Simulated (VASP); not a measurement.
# AlSi30 (a cell with a defect) in VASP: settings compared

AlSi30 (a cell with a defect) is run at these levels: LDA, PBE; tasks: single point.

Everything below comes from runs of VASP 6.6.1. Logs are shortened: lines on timing, memory, paths and dates and some standing lists are left out, and cuts for length are marked.

## Step 1: The cell of the first run

The cell holds a defect, 31 atoms: a = 9.474 Å, b = 9.474 Å, c = 9.474 Å, α = 109.47°, β = 109.47°, γ = 109.47°.

## Step 2: Single point, LDA

INCAR reads:

```
PREC     = Accurate       # precision mode
ENCUT    = 400            # plane-wave cutoff, eV
EDIFF    = 1E-6           # SCF threshold, eV
ISMEAR   = -1             # smearing method
SIGMA    = 0.01           # smearing width, eV
LREAL    = Auto         
LASPH    = True           # aspherical terms in the spheres
NELM     = 120            # most SCF steps
ALGO     = Normal         # electronic algorithm
ISIF     = 2              # what is computed and relaxed
LWAVE    = False          # write WAVECAR
LCHARG   = False          # write CHGCAR
NBANDS   = 82             # bands
NELECT   = 122.0        
GGA_COMPAT= False
```

KPOINTS reads:

```
Automatic mesh
0
Gamma
  1 1 1
  0.25 0.25 0.25
```

POSCAR reads:

```
AlSi30
1.0
   -5.4697269702      5.4697269702      5.4697269702
    5.4697269702     -5.4697269702      5.4697269702
    5.4697269702      5.4697269702     -5.4697269702
Si Al
30 1
Direct
    0.0038880862      0.0029665627      0.2542643902
    0.0039264105      0.2551872041      0.0021482952
   -0.0014015246      0.5004315038      0.7457010864
   -0.0016435245      0.7465883033      0.4994862332
    0.2498211023      0.0003441049     -0.0006028403
    0.2493104921      0.2483796625      0.7448660666
    0.2493072635      0.7457589610      0.2474647935
    0.5013939209     -0.0021315443      0.7517191020
    0.4950270862      0.2438283769      0.4995103556
    0.4950271437      0.5004653326      0.2430316697
    0.5011822415      0.7524203413     -0.0032144603
    0.7500109171      0.0006990066      0.4995695879
    0.7522349958      0.2541990696      0.2533266970
    0.7499897459      0.5004734230     -0.0003205335
    0.7517630842      0.7570847260      0.7562140111
   -0.0003544182     -0.0008867319      0.4996117960
   -0.0031981057      0.2474217107      0.2466153334
   -0.0003459486      0.5005163138     -0.0018308656
   -0.0022306362      0.7507058087      0.7498388725
    0.2495541907     -0.0017586763      0.2501187568
    0.2495881249      0.2510828190     -0.0026310046
    0.2498027837      0.5003217481      0.7518616508
    0.2498445330      0.7536221182      0.4996107632
    0.5009543247      0.0017813320      0.0009394578
    0.4990729568      0.2476997985      0.7489444787
    0.4990933761      0.7498882891      0.2467833327
    0.7518000968      0.0025940068      0.7522569531
    0.7474511633      0.2502544661      0.4995636589
    0.7473493051      0.5003766224      0.2492002908
    0.7517142939      0.7532100143      0.0017036968
    0.4875761480      0.5005063138      0.4996921098
```

Potentials or basis: VASP PAW LDA potentials, release 64 (Si, Al).

The run is started by

```console
$ cat potpaw_LDA.64/Si/POTCAR potpaw_LDA.64/Al/POTCAR > POTCAR
$ mpirun -np 1 vasp_std > vasp.out
```

OUTCAR:

```text
PREC = Accurate
   ENCUT = 400
   EDIFF = 1E-6
   ISMEAR = -1
   LREAL = Auto
   LASPH = True
   NELM = 120
   ISIF = 2
   NELECT = 122.0

 ion  position               nearest neighbor table
   1  0.004  0.003  0.254-  16 2.35  20 2.36  17 2.36  30 2.38
   2  0.004  0.255  0.002-  18 2.35  21 2.36  17 2.36  27 2.38
   3  0.999  0.500  0.746-  28 2.36  19 2.36  22 2.36  18 2.39
   4  0.998  0.747  0.499-  23 2.36  29 2.36  19 2.36  16 2.39
   5  0.250  0.000  0.999-  24 2.37  19 2.37  21 2.38  20 2.38
   6  0.249  0.248  0.745-  16 2.35  25 2.36  22 2.36  21 2.38
[... 8 lines left out ...]
  15  0.752  0.757  0.756-  30 2.34  27 2.34  19 2.37  31 2.46
  16  1.000  0.999  0.500-   1 2.35   6 2.35  12 2.37   4 2.39
  17  0.997  0.247  0.247-  13 2.36   1 2.36   2 2.36
  18  1.000  0.501  0.998-   7 2.35   2 2.35  14 2.37   3 2.39
  19  0.998  0.751  0.750-   3 2.36   4 2.36  15 2.37   5 2.37
  20  0.250  0.998  0.250-   9 2.34   1 2.36   5 2.38   7 2.38
  21  0.250  0.251  0.997-  10 2.34   2 2.36   5 2.38   6 2.38
  22  0.250  0.500  0.752-   3 2.36   6 2.36  11 2.36
  23  0.250  0.754  0.500-   4 2.36   8 2.36   7 2.36
  24  0.501  0.002  0.001-  11 2.35   8 2.35   5 2.37  13 2.39
  25  0.499  0.248  0.749-   9 2.34   6 2.36  14 2.38   8 2.38
  26  0.499  0.750  0.247-  10 2.34   7 2.36  12 2.38  11 2.38
  27  0.752  0.003  0.752-  15 2.34   8 2.36  12 2.38   2 2.38
  28  0.747  0.250  0.500-  13 2.36   3 2.36   9 2.37  12 2.37
  29  0.747  0.500  0.249-   4 2.36  13 2.36  10 2.37  14 2.37
  30  0.752  0.753  0.002-  15 2.34  11 2.36  14 2.38   1 2.38
  31  0.488  0.501  0.500-  15 2.46   9 2.46  10 2.46

  LATTYP: Found a body centered cubic cell.
 ALAT       =    10.9394539404

  Lattice vectors:

 A1 = (  -5.4697269702,   5.4697269702,   5.4697269702)
 A2 = (   5.4697269702,  -5.4697269702,   5.4697269702)
 A3 = (   5.4697269702,   5.4697269702,  -5.4697269702)

Analysis of symmetry for initial positions (statically):
=====================================================================
 Subroutine PRICEL returns:
 Original cell was already a primitive cell.

 Routine SETGRP: Setting up the symmetry group for a
 body centered cubic supercell.

 Subroutine GETGRP returns: Found  1 space group operations
 (whereof  1 operations were pure point group operations)
 out of a pool of 48 trial point group operations.

The static configuration has the point symmetry C_1 .

Analysis of symmetry for dynamics (positions and initial velocities):
=====================================================================
 Subroutine PRICEL returns:
 Original cell was already a primitive cell.

 Routine SETGRP: Setting up the symmetry group for a
 body centered cubic supercell.

 Subroutine GETGRP returns: Found  1 space group operations
 (whereof  1 operations were pure point group operations)
 out of a pool of 48 trial point group operations.

The dynamic configuration has the point symmetry C_1 .

 Subroutine INISYM returns: Found  1 space group operations
 (whereof  1 operations are pure point group operations),
 and found     1 'primitive' translations

----------------------------------------------------------------------------------------

                                     Primitive cell

  volume of cell :     654.5713

  direct lattice vectors                    reciprocal lattice vectors
    -5.469726970  5.469726970  5.469726970     0.000000000  0.091412241  0.091412241
     5.469726970 -5.469726970  5.469726970     0.091412241  0.000000000  0.091412241
     5.469726970  5.469726970 -5.469726970     0.091412241  0.091412241  0.000000000

  length of vectors
     9.473845016  9.473845016  9.473845016     0.129276431  0.129276431  0.129276431

  position of ions in fractional coordinates (direct lattice)
     0.003888086  0.002966563  0.254264390
     0.003926411  0.255187204  0.002148295
     0.998598475  0.500431504  0.745701086
     0.998356476  0.746588303  0.499486233
     0.249821102  0.000344105  0.999397160
     0.249310492  0.248379662  0.744866067
[... 23 lines left out ...]
     0.751714294  0.753210014  0.001703697
     0.487576148  0.500506314  0.499692110

  ion indices of the primitive-cell ions
   primitive index   ion index
                 1           1
                 2           2
                 3           3
                 4           4
                 5           5
                 6           6
[... 23 lines left out ...]
                30          30
                31          31

----------------------------------------------------------------------------------------

 KPOINTS: Automatic mesh

Automatic generation of k-mesh.
 Grid dimensions read from file:
 generate k-points for:    1    1    1

 Generating k-lattice:

  Cartesian coordinates                     Fractional coordinates (reciprocal lattice)
     0.000000000  0.091412241  0.091412241     1.000000000  0.000000000  0.000000000
     0.091412241  0.000000000  0.091412241     0.000000000  1.000000000  0.000000000
     0.091412241  0.091412241  0.000000000     0.000000000  0.000000000  1.000000000

  Length of vectors
     0.129276431  0.129276431  0.129276431

  Shift w.r.t. Gamma in fractional coordinates (k-lattice)
     0.250000000  0.250000000  0.250000000

 Subroutine IBZKPT returns following result:
 ===========================================

 Found      1 irreducible k-points:

 Following reciprocal coordinates:
            Coordinates               Weight
  0.250000  0.250000  0.250000      2.000000
   k-points           NKPTS =      1   k-points in BZ     NKDIM =      1   number of bands    NBANDS=     82
   number of dos      NEDOS =    301   number of ions     NIONS =     31
   total plane-waves  NPLWV = 262144
   dimension x,y,z NGX =    64 NGY =   64 NGZ =   64
   dimension x,y,z NGXF=   128 NGYF=  128 NGZF=  128
   ions per type =              30   1
   NGX,Y,Z   is equivalent  to a cutoff of  11.23, 11.23, 11.23 a.u.
   NGXF,Y,Z  is equivalent  to a cutoff of  22.46, 22.46, 22.46 a.u.
 SYSTEM =  unknown system
   PREC   = accura    normal or accurate (medium, high low for compatibility)
   ISTART =      0    job   : 0-new  1-cont  2-samecut
   ICHARG =      2    charge: 1-file 2-atom 10-const
   ISPIN  =      1    spin polarized calculation?
   LNONCOLLINEAR =      F non collinear calculations
   LSORBIT =      F    spin-orbit coupling
   LASPH  =      T    aspherical Exc in radial PAW
   ENCUT  =  400.0 eV  29.40 Ry    5.42 a.u.  15.45 15.45 15.45*2*pi/ulx,y,z
   NELM   =    120;   NELMIN=  2; NELMDL= -5     # of ELM steps
   EDIFF  = 0.1E-05   stopping-criterion for ELM
   LREAL  =      T    real-space projection
   EDIFFG = 0.1E-04   stopping-criterion for IOM
   NSW    =      0    number of steps for IOM
   IBRION =     -1    ionic relax: 0-MD 1-quasi-New 2-CG
   NFREE  =      0    steps in history (QN), initial steepest desc. (CG)
   ISIF   =      2    stress and relaxation
   ISYM   =      2    0-nonsym 1-usesym 2-fastsym
   POTIM  = 0.5000    time-step for ionic-motion
   TEBEG  =    0.0;   TEEND  =   0.0 temperature during run
   PSTRESS=    0.0 pullay stress
   NELECT =     122.0000    total number of electrons
   NUPDOWN=      -1.0000    fix difference up-down
   EMIN   =  10.00;   EMAX   =-10.00  energy-range for DOS
   EFERMI =   0.00;   METHOD = LEGACY
   ISMEAR =    -1;   SIGMA  =   0.01  broadening in eV -4-tet -1-fermi 0-gaus
   EFERMI_NEDOS =   21; number of points for ismear=-14 and -15
   IALGO  =     38    algorithm
   IMIX   =      4    mixing-type and parameters
     AMIX     =   0.40;   BMIX     =  1.00
     AMIX_MAG =   1.60;   BMIX_MAG =  1.00
  volume/ion in A,a.u.               =      21.12       142.49
  Fermi-wavevector in a.u.,A,eV,Ry     =   0.935138  1.767155 11.898070  0.874483
  Thomas-Fermi vector in A             =   2.062015
   LORBIT       =      0    0 simple, 1 ext, 2 COOP (PROOUT), +10 PAW based schemes
   GGA     = CA    functional components
   LHFCALC =     F    Hartree Fock is set to
   AEXX    =    0.0000 exact exchange contribution
   IVDW    =     0    specifies the selected vdW correction
   LEPSILON=     F    determine dielectric tensor
   LRPA    =     F    only Hartree local field effects (RPA)
 non-spin polarized calculation
  energy-cutoff  :      400.00
  volume of cell :      654.57
 maximum number of plane-waves:     11872
 NGX is ok and might be reduce to    64
   NGX = 31   NGY = 31   NGZ = 31

 number of electron     121.9999994 magnetization

 Free energy of the ion-electron system (eV)
  ---------------------------------------------------
  ext. energy  EPLUGINS =         0.00000000
  ---------------------------------------------------
  free energy    TOTEN  =      -182.71761826 eV

  energy without entropy =     -182.71761826  energy(sigma->0) =     -182.71761826

 E-fermi :   4.9829     XC(G=0):  -9.3611

 val. band max:        4.7240823578   @ k =   0.2500   0.2500   0.2500
 cond. band min:       5.6953910769   @ k =   0.2500   0.2500   0.2500
 fundamental gap:      0.9713087191
 Fermi energy:         4.9828919179

 k-point     1 :       0.2500    0.2500    0.2500
  band No.  band energies     occupation
      1      -5.7674      2.00000
      2      -5.7665      2.00000
      3      -5.6974      2.00000
      4      -5.3757      2.00000
      5      -3.9148      2.00000
      6      -3.9146      2.00000
[... 65 lines left out ...]
     72       6.9419      0.00000
     73       6.9498      0.00000
 [bands above 73 left out]

------------------------ aborting loop because EDIFF is reached ----------------------------------------

  FORCE on cell =-STRESS in cart. coord.  units (eV):
  Direction    XX          YY          ZZ          XY          YZ          ZX
  --------------------------------------------------------------------------------------
  -------------------------------------------------------------------------------------
  Total      -22.6509689    -22.6497944    -22.6424315      1.2162489     -1.2183339      1.2624936
  in kB      -55.4421968    -55.4393219    -55.4212999      2.9769814     -2.9820846      3.0901733
  external PRESSURE =     -55.4342729 kB  Pullay stress =       0.0000000 kB

 VOLUME and BASIS-vectors are now :
 -----------------------------------------------------------------------------
  energy-cutoff  :      400.00
  volume of cell :      654.57
      direct lattice vectors                 reciprocal lattice vectors
    -5.469726970  5.469726970  5.469726970     0.000000000  0.091412241  0.091412241
     5.469726970 -5.469726970  5.469726970     0.091412241  0.000000000  0.091412241
     5.469726970  5.469726970 -5.469726970     0.091412241  0.091412241  0.000000000

 POSITION                                       TOTAL-FORCE (eV/Angst)
 -----------------------------------------------------------------------------------
      1.38572      1.39580     -1.35326        -0.004102      0.005318     -0.002500
      1.38608     -1.36258      1.40553        -0.003851     -0.002334      0.004458
      1.35394      6.80362      4.12050         0.004574      0.003632     -0.002761
      1.35495      4.10916      6.81232         0.003475      0.000188      0.006253
      4.10186      6.83100     -4.09809        -0.003543     -0.003184     -0.001106
      4.06912      4.07931     -1.35198        -0.007242      0.002958     -0.003141
[... 23 lines left out ...]
      0.01750      0.00114      8.22221        -0.001740     -0.019377      0.003269
      2.80390      2.66245      2.67136        -0.060824      0.059690      0.059463
 -----------------------------------------------------------------------------------
    total drift:                               -0.000183     -0.001611      0.000911

  FREE ENERGIE OF THE ION-ELECTRON SYSTEM (eV)
  ---------------------------------------------------
  free  energy   TOTEN  =      -182.7176182563 eV

  energy  without entropy=     -182.7176182563  energy(sigma->0) =     -182.71761826
```

Run time: 65 s. Hardware: 1 thread of Intel Xeon (Emerald Rapids), shared host; peak memory 0.41 GiB.

What came out:

* Free energy: -182.7176 eV
* Largest force: 0.126 eV/Å

Forces on the atoms (eV/Å):
```
Si  -0.004  0.005 -0.003
Si  -0.004 -0.002  0.004
Si   0.005  0.004 -0.003
Si   0.003  0.000  0.006
Si  -0.004 -0.003 -0.001
Si  -0.007  0.003 -0.003
Si  -0.007 -0.004  0.005
Si   0.005  0.007  0.008
Si  -0.018  0.020 -0.019
Si  -0.021 -0.020  0.019
Si   0.003  0.007  0.007
Si  -0.002 -0.004  0.005
Si  -0.001 -0.004 -0.001
Si   0.002  0.002  0.000
Si   0.019  0.018  0.018
Si   0.000 -0.002  0.012
Si  -0.066 -0.072 -0.068
Si   0.001  0.016 -0.004
Si  -0.013 -0.003 -0.002
Si   0.019  0.004  0.004
Si   0.021  0.003  0.004
Si   0.078  0.067 -0.074
Si   0.070 -0.073  0.059
Si  -0.015 -0.004 -0.001
Si  -0.004 -0.020 -0.002
Si  -0.003  0.000 -0.022
Si   0.003  0.005 -0.022
Si   0.002 -0.002  0.011
Si   0.002  0.013 -0.001
Si  -0.002 -0.019  0.003
Al  -0.061  0.060  0.059
```

Caveat: the k points lie up to 0.81 Å⁻¹ apart, too coarse for converged energies, forces and pressures; the cell carries a net charge on a neutralising background, which shifts energy and pressure; the cell is charged against a uniform background, so pressure and absolute levels hang on convention.

## Step 3: Single point, LDA

INCAR reads:

```
ALGO     = Normal         # electronic algorithm
EDIFF    = 1E-6           # SCF threshold, eV
ENCUT    = 400            # plane-wave cutoff, eV
GGA      = CA             # functional
GGA_COMPAT= False        
ISIF     = 2              # what is computed and relaxed
ISMEAR   = -1             # smearing method
LASPH    = True           # aspherical terms in the spheres
LCHARG   = False          # write CHGCAR
LREAL    = Auto         
LWAVE    = False          # write WAVECAR
NBANDS   = 82             # bands
NELECT   = 124.0        
NELM     = 120            # most SCF steps
PREC     = Accurate       # precision mode
SIGMA    = 0.01           # smearing width, eV
```

KPOINTS is that of step 2.

POSCAR reads:

```
AlSi30
1.0
   -5.4697269702      5.4697269702      5.4697269702
    5.4697269702     -5.4697269702      5.4697269702
    5.4697269702      5.4697269702     -5.4697269702
Si Al
30 1
Direct
    0.0053972632      0.0021912941      0.2505593323
    0.0019681780      0.2484282480     -0.0013179623
    0.0093886232      0.5009001345      0.7445452910
    0.0073141514      0.7463886096      0.4996605537
    0.2501964135     -0.0011826077     -0.0022554474
    0.2540275028      0.2526338929      0.7505480638
    0.2538566842      0.7481714131      0.2492287687
    0.5025867730      0.0000942196      0.7483350954
    0.4923142853      0.2596835347      0.4988582284
    0.4913664669      0.5005917000      0.2602113244
    0.5045083178      0.7510694688     -0.0011664184
    0.7512780301      0.0019849553      0.4990315594
    0.7649628925      0.2560557519      0.2543309525
    0.7520895080      0.5008911848      0.0014329541
    0.7300376460      0.7387047176      0.7387239432
    0.0040422765     -0.0001638369      0.4994920184
    0.0282181922      0.2639753806      0.2615590692
    0.0037726705      0.4997827967     -0.0030463075
   -0.0074194380      0.7461509656      0.7450972398
    0.2525015873     -0.0000259080      0.2501217954
    0.2535434081      0.2521382137     -0.0006284820
    0.2652328562      0.5017365057      0.7374636382
    0.2622517160      0.7405788196      0.4999572249
    0.5065834511      0.0030160417      0.0018975741
    0.5021298423      0.2495641412      0.7478376674
    0.5019806619      0.7496707558      0.2482780969
    0.7529211101     -0.0007412732      0.7500202755
    0.7486112851      0.2554434636      0.4994786224
    0.7469814442      0.5002529533      0.2537339044
    0.7532625872      0.7518860212      0.0000832680
    0.3941662815      0.4988526744      0.4985691505
```

Potentials or basis: VASP PAW LDA potentials, release 64 (Si, Al).

The run is started by

```console
$ cat potpaw_LDA.64/Si/POTCAR potpaw_LDA.64/Al/POTCAR > POTCAR
$ mpirun -np 1 vasp_std > vasp.out
```

It took 2.7 min on 1 thread of Intel Xeon 8481C, shared host; peak memory 0.43 GiB.

It converged, with:

- Free energy: -171.2263 eV
- Largest force: 0.124 eV/Å

Forces on the atoms (eV/Å):
```
Si  -0.006 -0.089 -0.030
Si  -0.002  0.038  0.118
Si   0.023 -0.009 -0.006
Si   0.000 -0.026 -0.009
Si   0.012 -0.009  0.019
Si  -0.105 -0.003  0.045
Si   0.104 -0.053  0.017
Si  -0.035  0.095  0.007
Si  -0.030  0.020 -0.051
Si  -0.041 -0.067  0.044
Si   0.027 -0.002 -0.080
Si   0.012  0.025  0.005
Si   0.019 -0.002 -0.030
Si  -0.021 -0.015 -0.009
Si   0.062  0.038  0.044
Si   0.030  0.032  0.001
Si  -0.065 -0.026 -0.076
Si  -0.026  0.012 -0.032
Si  -0.023  0.021  0.001
Si  -0.044  0.068 -0.001
Si   0.048 -0.010 -0.090
Si   0.061  0.067 -0.036
Si   0.006 -0.049  0.068
Si  -0.015 -0.032  0.026
Si   0.081 -0.037 -0.018
Si  -0.058  0.013  0.017
Si   0.021 -0.084 -0.049
Si  -0.023 -0.003  0.020
Si   0.001  0.029  0.023
Si   0.003  0.035  0.059
Al  -0.016  0.022  0.002
```

Levels at points of the mesh, in eV from the Fermi level:
```csv
k point,band 59,band 60,band 61,band 62,band 63,band 64,band 65,band 66
"(0.25, 0.25, 0.25)",-0.95,-0.73,-0.72,-0.01,0.01,0.89,1.09,1.11
```

Caveat: the k points lie up to 0.81 Å⁻¹ apart, too coarse for converged energies, forces and pressures; the cell carries a net charge on a neutralising background, which shifts energy and pressure; the cell is charged against a uniform background, so pressure and absolute levels hang on convention.

(Continued in part 2 of 2.)
